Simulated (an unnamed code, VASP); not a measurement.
**Cross-check of Zn27Ge16O59 (glassy 63ZnO-37GeO2 (mol %)) between VASP and the unnamed code**

One calculation is typed for both programs; each brings its own data sets. How far apart do they land? Of the first pair: The structure shown is the start of the unnamed-code relaxation below; VASP solves that cell, so the two are compared at the walk's first step.

Method: plane waves, with VASP 6.6.1 beside it; PBE, in the unnamed code.

### 1. Set-up

The cell holds 102 atoms: 27 Zn, 16 Ge and 59 O. Cell: a = 11.178 Å, b = 11.178 Å, c = 11.178 Å, α = 90.0°, β = 90.0°, γ = 90.0°. As first built, before any earlier steps moved the atoms or strained the cell (in the runner's words): 102 atoms (27 Zn, 16 Ge, 59 O) placed at random at 4.43 g/cm^3, melted at 4000 K for 10 ps at fixed volume with the Morse and Coulomb pair potential with partial charges (Pedone, Malavasi, Menziani, Cormack and Segre, J. Phys. Chem. B 110, 11780 (2006)). Quenched from 4000 K to 300 K at 50 K/ps and fixed volume, held 10 ps at zero pressure, then minimised at fixed cell. The cell carries charge +1.

### 2. The unnamed code: relaxation, PBE

The unnamed code runs on its PAW soft_1 files.

The two programs are compared at the cell with which this relaxation starts, whose forces are those of its first step.

Contents of input.yaml:

```yaml
crystal:
  lattice:
    - [11.17787, 0.0, 0.0]
    - [0.0, 11.17787, 0.0]
    - [0.0, 0.0, 11.17787]
  atoms:
    - { symbol: Zn, position: [0.41548, 0.31267, 0.25001] }
    - { symbol: Zn, position: [0.50797, 0.79743, 0.32703] }
    - { symbol: Zn, position: [0.71928, 0.4867, 0.05818] }
    - { symbol: Zn, position: [0.81165, 0.07743, 0.48939] }
    - { symbol: Zn, position: [0.40943, 0.17788, 0.49365] }
    - { symbol: Zn, position: [0.48887, 0.31542, 0.99432] }
    - { symbol: Zn, position: [0.8138, 0.82308, 0.63004] }
    - { symbol: Zn, position: [0.2463, 0.50598, 0.2385] }
    - { symbol: Zn, position: [0.21022, 0.87065, 0.23279] }
    - { symbol: Zn, position: [0.98592, 0.42829, 0.36176] }
    - { symbol: Zn, position: [0.05508, 0.03095, 0.10269] }
    - { symbol: Zn, position: [0.25538, 0.38593, 0.46522] }
    - { symbol: Zn, position: [0.9164, 0.599, 0.57381] }
    - { symbol: Zn, position: [0.66404, 0.29663, 0.39661] }
    - { symbol: Zn, position: [0.82419, 0.64026, 0.81953] }
    - { symbol: Zn, position: [0.03552, 0.25428, 0.96331] }
    - { symbol: Zn, position: [0.31367, 0.32903, 0.73622] }
    - { symbol: Zn, position: [0.59546, 0.70567, 0.57837] }
    - { symbol: Zn, position: [0.097, 0.82988, 0.66253] }
    - { symbol: Zn, position: [0.57869, 0.1224, 0.20682] }
    - { symbol: Zn, position: [0.02463, 0.66349, 0.32981] }
    - { symbol: Zn, position: [0.71277, 0.5818, 0.36249] }
    - { symbol: Zn, position: [0.98578, 0.51147, 0.08172] }
    - { symbol: Zn, position: [0.14876, 0.18611, 0.30982] }
    - { symbol: Zn, position: [0.33684, 0.62262, 0.72404] }
    - { symbol: Zn, position: [0.03243, 0.9145, 0.4264] }
    - { symbol: Zn, position: [0.7863, 0.84151, 0.33812] }
    - { symbol: Ge, position: [0.72639, 0.36007, 0.80924] }
    - { symbol: Ge, position: [0.5941, 0.87394, 0.10308] }
    - { symbol: Ge, position: [0.09819, 0.52918, 0.83259] }
[... 66 atom lines left out ...]
    - { symbol: O, position: [0.84415, 0.07015, 0.85693] }
    - { symbol: O, position: [0.42386, 0.49045, 0.26743] }
    - { symbol: O, position: [0.44944, 0.05294, 0.59513] }
    - { symbol: O, position: [0.96578, 0.7835, 0.55034] }
    - { symbol: O, position: [0.22877, 0.72027, 0.62735] }
    - { symbol: O, position: [0.75406, 0.65473, 0.64622] }
total_charge: 1
kpoints:
  mp_grid: { grid: [1, 1, 1] }
hamiltonian:
  xc: pbe
  pseudopotentials: { kind: paw, paw: { folder: soft_1 } }
scf:
  occupations: { method: fermi_dirac, width: 0.01 }
  lower_state_search: "off"
output:
  forces: true
magnetization:
  spin_polarized: true
  initial_magnetization: 1
relax:
  f_tol: 0.05
  max_steps: 90
```

Started as:

```
$ dft run input.yaml --threads 4 --pin off --max-ram 8192MiB --backend cpu --events-out ev --progress --plain --runs-dir out
```

Numbers of over 12 decimals in the logs are rounded to 6 here.

Output:

```text
Engine: dft, x86_64-unknown-linux-gnu
Pseudopotentials: kind: paw
Pseudopotential: Zn, paw, valence charge 12, recommended cutoff 420 eV (normal), soft_1/Zn.paw
Pseudopotential: Ge, paw, valence charge 14, recommended cutoff 420 eV (normal), soft_1/Ge.paw
Pseudopotential: O, paw, valence charge 6, recommended cutoff 420 eV (normal), soft_1/O.paw
Functional definition: PBE
  parameter kappa = 0.804
  parameter beta = 0.066725
  exchange = pbe_x(kappa = kappa, mu = beta*pi^2/3)
  correlation = pbe_c(beta = beta)
Crystal: 102 atoms, lattice volume = 1396.616 Å³
Basis set: ecut = 420 eV, 27201 PW (Γ), exchange–correlation on 150×150×150 points (8 copies of the dense FFT grid, shifted against one another)
Bands: 553, of which v1, the nominal top of the filled ones, is band 451 counted from 1 (450 counted from 0)
Symmetry: 1 space group operations
Space group: P1 (ITA 1), of the structure as read, at distance tolerance 1.1e-4 Å
Magnetic group: BNS 1.1 (UNI 1), of the structure as read, at distance tolerance 1.1e-4 Å
k-points: 1
Non-local potential: Zn, projectors of the file, l = 0: 2, l = 1: 2, l = 2: 3, l = 3: 1
Non-local potential: Ge, projectors of the file, l = 0: 2, l = 1: 2, l = 2: 3, l = 3: 1
Non-local potential: O, projectors of the file, l = 0: 2, l = 1: 2, l = 2: 1
PAW form: soft (Blöchl's): semilocal exchange-correlation on the pseudo side does not see the compensation charge
PAW one-centre angular grid: Zn, 590 points (default); XC on 64 Gauss nodes
PAW one-centre angular grid: Ge, 590 points (default); XC on 64 Gauss nodes
PAW one-centre angular grid: O, 110 points (default); XC on 64 Gauss nodes
Initial density: superposition of atomic densities (chi_scale 0.1, normalization cell, long waves 49 % of neutral atoms scaled as one to the charged cell's electrons (reshape's long-wave potential 1.49 eV rms, cloud 1.88 Å wide))
Starting moments: Σ|m| = 1 μB on 102 of 102 sites
Initial wavefunctions: pseudopotential atomic-orbital guess
Functional: x = pbe(κ = 0.804, μ = 0.219515), c = pbe(β = 0.066725)
SCF iter   1: F=—  HF=-191848.215480 eV  |F-HF|=—  |Δ(HF+E_count)|=         —  Δρ=5.50e-2 (↑5.28e-2 ↓5.50e-2)  dr2=1.14e2  dr2_m=5.13e-1  M=1.000 μB ∫|m|=1.082 μB  β_m=1.00  ethr=3.10e-3  ⟨swp⟩=6.0  Hψ=4584  notcnv=0  defer=4
preconditioner: auto → Resta (q_TF=auto, 2.536 Å⁻¹)  ε∞=4.0  [insulator: Δε(μ)=0.206 eV  Ē_g=17.270 eV  σ=0.010 eV  W_gap=1.00  n_scr=388 (ndim 8)  ℏωp=29.8 eV  f_vac=0.093  D(μ)=0.01/eV (n_scr^D=0)  ε∞_Penn≈4.0]
spin=Collinear: Resta preconditioning applied to the charge; magnetization (m = ρ↑ − ρ↓) channel mixes plain (no charge-response kernel on spin).
SCF iter   2: F=—  HF=-191824.130975 eV  |F-HF|=—  |Δ(HF+E_count)|=         —  Δρ=3.15e-2 (↑2.95e-2 ↓3.15e-2)  dr2=4.08e1  dr2_m=4.14e-1  M=0.204 μB ∫|m|=0.395 μB  β_m=0.30  ethr=3.10e-3  ⟨swp⟩=2.0  Hψ=1903  notcnv=0  defer=190
Mixer restart at iter 2: flushing history
preconditioner: auto → Kerker (q_TF=auto, 2.536 Å⁻¹)  [metal: Δε(μ)=0.007 eV  Ē_g=16.747 eV  σ=0.010 eV  W_gap=0.17  n_scr=388 (ndim 8)  ℏωp=29.8 eV  f_vac=0.099  D(μ)=55.64/eV (n_scr^D=460)]
spin=Collinear: Kerker preconditioning applied to the charge; magnetization (m = ρ↑ − ρ↓) channel mixes plain (no charge-response kernel on spin).
SCF iter   3: F=—  HF=-191819.680155 eV  |F-HF|=—  |Δ(HF+E_count)|=    4.45e0  Δρ=2.11e-2 (↑2.00e-2 ↓2.11e-2)  dr2=2.16e1  dr2_m=2.00e-1  M=0.341 μB ∫|m|=0.491 μB  β_m=0.30  ethr=3.10e-3  ⟨swp⟩=2.0  Hψ=1283  notcnv=0  defer=190
SCF iter   4: F=—  HF=-191816.262892 eV  |F-HF|=—  |Δ(HF+E_count)|=    3.42e0  Δρ=1.15e-2 (↑1.08e-2 ↓1.15e-2)  dr2=1.04e1  dr2_m=7.67e-2  M=0.534 μB ∫|m|=0.641 μB  β_m=0.30  ethr=2.39e-3  ⟨swp⟩=2.0  Hψ=1556  notcnv=0  defer=190
SCF iter   5: F=—  HF=-191815.168298 eV  |F-HF|=—  |Δ(HF+E_count)|=    1.09e0  Δρ=1.29e-2 (↑6.68e-3 ↓1.29e-2)  dr2=9.81e0  dr2_m=3.30e-1  M=0.778 μB ∫|m|=0.902 μB  β_m=0.30  ethr=1.15e-3  ⟨swp⟩=2.0  Hψ=1286  notcnv=0  defer=190
SCF iter   6: F=—  HF=-191815.025097 eV  |F-HF|=—  |Δ(HF+E_count)|=   1.43e-1  Δρ=8.79e-3 (↑5.60e-3 ↓8.79e-3)  dr2=4.96e0  dr2_m=1.70e-1  M=0.747 μB ∫|m|=0.871 μB  β_m=0.30  ethr=1.09e-3  ⟨swp⟩=2.0  Hψ=941  notcnv=0  defer=190
SCF iter   7: F=—  HF=-191815.283886 eV  |F-HF|=—  |Δ(HF+E_count)|=   2.59e-1  Δρ=7.59e-3 (↑4.97e-3 ↓7.59e-3)  dr2=3.77e0  dr2_m=6.66e-2  M=0.358 μB ∫|m|=0.514 μB  β_m=0.30  ethr=5.50e-4  ⟨swp⟩=3.5  Hψ=1268  notcnv=0  defer=190
SCF iter   8: F=—  HF=-191815.076046 eV  |F-HF|=—  |Δ(HF+E_count)|=   2.08e-1  Δρ=5.85e-3 (↑3.22e-3 ↓5.85e-3)  dr2=1.99e0  dr2_m=6.51e-2  M=0.675 μB ∫|m|=0.792 μB  β_m=0.30  ethr=4.18e-4  ⟨swp⟩=2.0  Hψ=1286  notcnv=0  defer=190
SCF iter   9: F=—  HF=-191814.875322 eV  |F-HF|=—  |Δ(HF+E_count)|=   2.01e-1  Δρ=7.17e-3 (↑2.95e-3 ↓7.17e-3)  dr2=2.06e0  dr2_m=1.71e-1  M=0.980 μB ∫|m|=1.075 μB  β_m=0.30  ethr=2.21e-4  ⟨swp⟩=3.0  Hψ=1566  notcnv=0  defer=190
[...]
atom  99  O      0.00169910     0.00310147    -0.01593732
  atom 100  O      0.01236848     0.01057018     0.00125379
  atom 101  O     -0.00964361     0.00332999    -0.00410466
  atom 102  O      0.00205628     0.00338310     0.00367236
  max |Σ_I F_I| component: 1.46e-5 eV/Å
--- Relaxed structure (6 steps of the walk, 5 accepted, 0 SCFs on fresh bases) ---
  F+E_penalty+E_count = -191814.86107986 eV   max|allowed force component| = 2.636e-2 eV/Å
  atoms:
    - { symbol: Zn, position: [0.415386, 0.313683, 0.255720] }
    - { symbol: Zn, position: [0.507933, 0.799548, 0.327665] }
    - { symbol: Zn, position: [0.720652, 0.490720, 0.057512] }
    - { symbol: Zn, position: [0.812839, 0.076498, 0.492046] }
    - { symbol: Zn, position: [0.408222, 0.179465, 0.495797] }
    - { symbol: Zn, position: [0.494602, 0.315424, 0.988439] }
    - { symbol: Zn, position: [0.813330, 0.822830, 0.630589] }
    - { symbol: Zn, position: [0.246694, 0.506298, 0.239640] }
    - { symbol: Zn, position: [0.209982, 0.872211, 0.232906] }
    - { symbol: Zn, position: [0.984134, 0.428630, 0.361163] }
    - { symbol: Zn, position: [0.053715, 0.031386, 0.102548] }
    - { symbol: Zn, position: [0.248279, 0.386657, 0.470312] }
    - { symbol: Zn, position: [0.917828, 0.599280, 0.573755] }
    - { symbol: Zn, position: [0.665507, 0.296176, 0.396759] }
    - { symbol: Zn, position: [0.824897, 0.640431, 0.819707] }
    - { symbol: Zn, position: [0.034305, 0.252790, 0.961030] }
    - { symbol: Zn, position: [0.315037, 0.328530, 0.738226] }
    - { symbol: Zn, position: [0.594812, 0.705779, 0.578114] }
    - { symbol: Zn, position: [0.097334, 0.829691, 0.663653] }
    - { symbol: Zn, position: [0.582270, 0.120508, 0.208396] }
    - { symbol: Zn, position: [0.025374, 0.663308, 0.328861] }
    - { symbol: Zn, position: [0.712361, 0.581477, 0.363554] }
    - { symbol: Zn, position: [0.987508, 0.511458, 0.079879] }
    - { symbol: Zn, position: [0.147905, 0.187032, 0.310223] }
    - { symbol: Zn, position: [0.336726, 0.622098, 0.723156] }
    - { symbol: Zn, position: [0.032476, 0.913406, 0.428023] }
    - { symbol: Zn, position: [0.787270, 0.840904, 0.338202] }
    - { symbol: Ge, position: [0.726260, 0.360544, 0.807928] }
    - { symbol: Ge, position: [0.593755, 0.874300, 0.102158] }
    - { symbol: Ge, position: [0.098294, 0.527792, 0.832065] }
    - { symbol: Ge, position: [0.276893, 0.116658, 0.877500] }
    - { symbol: Ge, position: [0.696625, 0.093241, 0.913060] }
    - { symbol: Ge, position: [0.496378, 0.569928, 0.147648] }
    - { symbol: Ge, position: [0.534718, 0.441001, 0.595829] }
    - { symbol: Ge, position: [0.924859, 0.931196, 0.860158] }
    - { symbol: Ge, position: [0.911603, 0.291249, 0.598528] }
    - { symbol: Ge, position: [0.448569, 0.859422, 0.851526] }
    - { symbol: Ge, position: [0.882502, 0.779453, 0.097005] }
    - { symbol: Ge, position: [0.871172, 0.254260, 0.191253] }
    - { symbol: Ge, position: [0.572770, 0.992530, 0.661249] }
    - { symbol: Ge, position: [0.143358, 0.111848, 0.600391] }
    - { symbol: Ge, position: [0.266005, 0.700685, 0.473807] }
    - { symbol: Ge, position: [0.262999, 0.700652, 0.0022911] }
    - { symbol: O, position: [0.245151, 0.330398, 0.297622] }
    - { symbol: O, position: [0.130497, 0.023969, 0.257034] }
    - { symbol: O, position: [0.953966, 0.902853, 0.019398] }
    - { symbol: O, position: [0.223903, 0.552673, 0.430888] }
    - { symbol: O, position: [0.876625, 0.642693, 0.020689] }
    - { symbol: O, position: [0.567950, 0.837116, 0.949993] }
    - { symbol: O, position: [0.340934, 0.973559, 0.870390] }
    - { symbol: O, position: [0.155792, 0.126775, 0.978023] }
    - { symbol: O, position: [0.128793, 0.650973, 0.932217] }
    - { symbol: O, position: [0.536730, 0.948857, 0.232218] }
    - { symbol: O, position: [0.949626, 0.788585, 0.238010] }
    - { symbol: O, position: [0.359353, 0.725527, 0.869669] }
    - { symbol: O, position: [0.982865, 0.585527, 0.743480] }
    - { symbol: O, position: [0.658155, 0.033564, 0.053574] }
    - { symbol: O, position: [0.737490, 0.821105, 0.152195] }
    - { symbol: O, position: [0.240876, 0.836176, 0.074374] }
    - { symbol: O, position: [0.153589, 0.966220, 0.548485] }
    - { symbol: O, position: [0.601434, 0.352225, 0.710757] }
    - { symbol: O, position: [0.212897, 0.169815, 0.734352] }
    - { symbol: O, position: [0.162868, 0.779076, 0.372930] }
    - { symbol: O, position: [0.413216, 0.748087, 0.456334] }
    - { symbol: O, position: [0.780537, 0.240714, 0.522834] }
    - { symbol: O, position: [0.981406, 0.264106, 0.307532] }
    - { symbol: O, position: [0.987567, 0.149129, 0.601426] }
[...]
- { symbol: O, position: [0.221426, 0.202451, 0.491879] }
    - { symbol: O, position: [0.626094, 0.452466, 0.468225] }
    - { symbol: O, position: [0.843451, 0.070234, 0.856741] }
    - { symbol: O, position: [0.423580, 0.491582, 0.267401] }
    - { symbol: O, position: [0.449935, 0.051412, 0.592135] }
    - { symbol: O, position: [0.965365, 0.783090, 0.551566] }
    - { symbol: O, position: [0.228253, 0.719561, 0.627043] }
    - { symbol: O, position: [0.754458, 0.653657, 0.645726] }
```

Elapsed: 7.8 min, on 4 threads of Intel Xeon Platinum 8488C (Sapphire Rapids), shared host; peak memory 3.8 GiB.

The column dr2 measures how far the density is from self-consistency, as an energy; F and HF (Harris–Foulkes) agree once it is small.

### 3. VASP: single point, PBE, start cell, pair 1

The same cell, functional, mesh and smearing now go to VASP, with its own data sets.

Lines of VASP's logs that name or quote its potential files are left out.

Contents of INCAR:

```
SYSTEM = Zn27Ge16O59
PREC = Accurate
ENCUT = 520
EDIFF = 1E-06
NELM = 200
ISMEAR = -1
SIGMA = 0.01
LREAL = Auto
ALGO = Normal
GGA = PE
NELECT = 901
NBANDS = 528
ISPIN = 2
MAGMOM = 0.04 0 0.04 0 0.01 0.01 0 0.03 0 0 0 0 0 0 0.01 0 0 0 0 0.02 0 0 0 0 0 0 0 -0 -0 -0 -0 -0 -0 -0 -0 0 -0 0 0 -0 0 0 -0 0.04 0 -0 0.01 0.01 0 0 0 0 0 -0 0 0 0 0 0 0 0 0 0 0 0 0.01 0 0.01 0 0 -0 0 0 0.02 0.05 0.01 0.01 0 0 0.01 0 0.01 0 0.07 0.01 0.06 0 0.03 0 0.18 0.03 0.01 0 0 0 0 0 0.06 0.01 0.02 0 0.04
LORBIT = 11
LWAVE = .FALSE.
LCHARG = .FALSE.
ISIF = 2
LASPH = .TRUE.
GGA_COMPAT = .FALSE.
NCORE = 2
```

Contents of POSCAR:

```
Zn27Ge16O59
1.0
   11.1778700000      0.0000000000      0.0000000000
    0.0000000000     11.1778700000      0.0000000000
    0.0000000000      0.0000000000     11.1778700000
Zn Ge O
27 16 59
Direct
    0.4154816615      0.3126713766      0.2500118538
    0.5079679760      0.7974327846      0.3270301050
    0.7192783598      0.4867027439      0.0581774524
    0.8116483731      0.0774297787      0.4893866184
    0.4094339977      0.1778782541      0.4936539788
    0.4888677360      0.3154178748      0.9943218162
    0.8138044189      0.8230816784      0.6300395335
    0.2462991608      0.5059819089      0.2384980323
    0.2102189415      0.8706488803      0.2327903259
    0.9859212891      0.4282926890      0.3617594408
    0.0550820505      0.0309540190      0.1026939837
    0.2553796027      0.3859322035      0.4652228018
    0.9163999939      0.5989960520      0.5738123632
    0.6640442231      0.2966307534      0.3966140240
    0.8241910131      0.6402561490      0.8195300178
    0.0355166056      0.2542792142      0.9633141198
    0.3136733564      0.3290340646      0.7362225540
    0.5954622840      0.7056711162      0.5783660035
    0.0970041698      0.8298808270      0.6625323071
    0.5786880685      0.1224025686      0.2068193672
    0.0246290215      0.6634895557      0.3298123882
    0.7127654911      0.5818013629      0.3624930331
    0.9857781491      0.5114659591      0.0817239778
    0.1487582160      0.1861088025      0.3098175234
    0.3368441394      0.6226230937      0.7240377639
    0.0324301499      0.9145033893      0.4263960844
    0.7863036518      0.8415109498      0.3381234529
    0.7263906272      0.3600685998      0.8092418323
    0.5941024542      0.8739410997      0.1030786724
    0.0981940209      0.5291795306      0.8325915402
[... 66 atom lines left out ...]
    0.8441500930      0.0701475326      0.8569342818
    0.4238642961      0.4904512219      0.2674301991
    0.4494416199      0.0529438972      0.5951312728
    0.9657832843      0.7835034761      0.5503374078
    0.2287734604      0.7202713934      0.6273467127
    0.7540613731      0.6547311787      0.6462232966
```

Contents of KPOINTS:

```
Automatic mesh
0
Gamma
1 1 1
0 0 0
```

PAW data sets: Zn, Ge_d and O (PBE family, release 64).

Started as:

```
$ mpirun -np 8 vasp_gam
```

Output:

```text
[banner, memory and clock lines left out]
running    8 mpi-ranks, on    1 nodes
[...]
LDA part: xc-table for (Slater+PW92), standard interpolation
 POSCAR, INCAR and KPOINTS ok, starting setup
[...]
entering main loop
       N       E                     dE             d eps       ncg     rms          rms(c)
DAV:   1     0.241417296371E+05    0.24142E+05   -0.33709E+05  2384   0.392E+03
DAV:   2     0.575802078589E+04   -0.18384E+05   -0.17299E+05  2112   0.105E+03
DAV:   3     0.304062290972E+03   -0.54540E+04   -0.50877E+04  2208   0.383E+02
DAV:   4    -0.576733617018E+03   -0.88080E+03   -0.85950E+03  2312   0.169E+02
DAV:   5    -0.634903801674E+03   -0.58170E+02   -0.57159E+02  2440   0.464E+01BRMIX: very serious problems
 the old and the new charge density differ
 old charge density:   902.00000 new  901.00001
    0.668E+01
DAV:   6    -0.530518484854E+03    0.10439E+03   -0.29690E+02  3592   0.106E+02    0.332E+01
DAV:   7    -0.542004032393E+03   -0.11486E+02   -0.16417E+02  2760   0.281E+01    0.253E+01
DAV:   8    -0.540014154105E+03    0.19899E+01   -0.23422E+01  2944   0.267E+01    0.131E+01
DAV:   9    -0.540199422949E+03   -0.18527E+00   -0.11462E+01  3168   0.152E+01    0.718E+00
[...]
DAV:  28    -0.539653341757E+03   -0.15718E-04   -0.60853E-05  2488   0.188E-02    0.333E-02
DAV:  29    -0.539653345527E+03   -0.37696E-05   -0.14947E-05  1976   0.135E-02    0.243E-02
DAV:  30    -0.539653345124E+03    0.40303E-06   -0.14654E-06  1496   0.759E-03
   1 F= -.53965335E+03 E0= -.53964618E+03  d E =-.143256E-01  mag=    -1.0006
```

OUTCAR, selected parts (step 3):

```text
  FREE ENERGIE OF THE ION-ELECTRON SYSTEM (eV)
  ---------------------------------------------------
  free  energy   TOTEN  =      -539.6533451238 eV

  energy  without entropy=     -539.6390194852  energy(sigma->0) =     -539.64618230

 magnetization (x)
# of ion       s       p       d       tot
------------------------------------------
    1        0.003  -0.000  -0.022  -0.019
    2        0.000   0.000  -0.001  -0.000
    3        0.002   0.001  -0.034  -0.032
    4        0.001   0.000  -0.003  -0.002
    5        0.001  -0.001  -0.006  -0.007
    6        0.002   0.001  -0.011  -0.008
    7        0.001  -0.000  -0.007  -0.005
    8        0.002   0.002  -0.033  -0.029
    9        0.000  -0.000  -0.000  -0.000
   10        0.001   0.000  -0.004  -0.003
   11       -0.000   0.000  -0.001  -0.000
   12        0.000   0.000  -0.002  -0.002
   13        0.002  -0.000  -0.009  -0.008
[...]
--------------------------------------------------
tot          0.012  -0.702  -0.195  -0.886
```

The cell is charged against a uniform background.

The run ends at a pressure of -0.16 GPa, with forces up to 0.53 eV/Å.

### 4. Comparison

Known differences besides the potentials themselves: VASP starts from the moments at which the unnamed code ended; the cutoff is 420 eV in the unnamed code and 520 eV in VASP (PREC = Accurate, projectors in real space). Total energies have different zeros and are not compared.

Forces on 10 of the 102 atoms, those with the largest forces and the largest differences (eV/Å; atoms numbered as in POSCAR):

```csv
atom,"unnamed code x, y, z","VASP x, y, z"
Zn6,"-0.026, -0.095, -0.360","-0.007, -0.076, -0.425"
Zn20,"0.204, -0.274, 0.024","0.240, -0.294, 0.054"
Ge28,"0.036, -0.257, -0.206","0.035, -0.238, -0.198"
Ge33,"-0.172, 0.505, -0.019","-0.178, 0.499, -0.011"
Ge43,"-0.166, 0.338, -0.247","-0.178, 0.341, -0.247"
O59,"0.036, -0.081, 0.011","0.061, -0.129, -0.090"
O70,"-0.022, 0.044, 0.042","0.010, 0.123, -0.018"
O75,"-0.120, 0.033, -0.312","-0.105, 0.009, -0.344"
O91,"0.170, -0.334, 0.243","0.170, -0.300, 0.210"
O99,"-0.041, 0.099, -0.119","0.015, 0.018, -0.044"
```

The forces differ by 31 meV/Å r.m.s., which is 30.7 % of the r.m.s. force of 0.102 eV/Å (both taken over all components). VASP's last cycles still show a density residual of 2e-03, so its state may not be settled. Moments aren't recorded for both runs of this pair, so they may hold unlike magnetic states. The cell carries a charge of +1 e against a uniform background, so its pressure also hangs on how the neutralising background is counted, and in a defect's cell a gap may be the spacing between its levels.

### 5. The unnamed code: relaxation, PBE

This run makes the geometry at which the two programs are then compared.

The structure compared here is the end of the unnamed-code relaxation.

This is the run of step 2 again, met here at its other cell.

(Continued in part 2 of 2.)

[Lines on the potential files, build, host, timing and source positions are cut from VASP's logs without a mark.]

[Logs are printed without paths, hosts, clocks, repeated set-up lines and the standing remarks that a program may print on its own settings, such as how far it seeks lower states.]

[Hosts, paths, dates, database ids (printed as entryN), source tags and the programs' standing remarks are cut or masked in the printed files.]

[VASP runs that did not converge can be left out without a line of their own.]
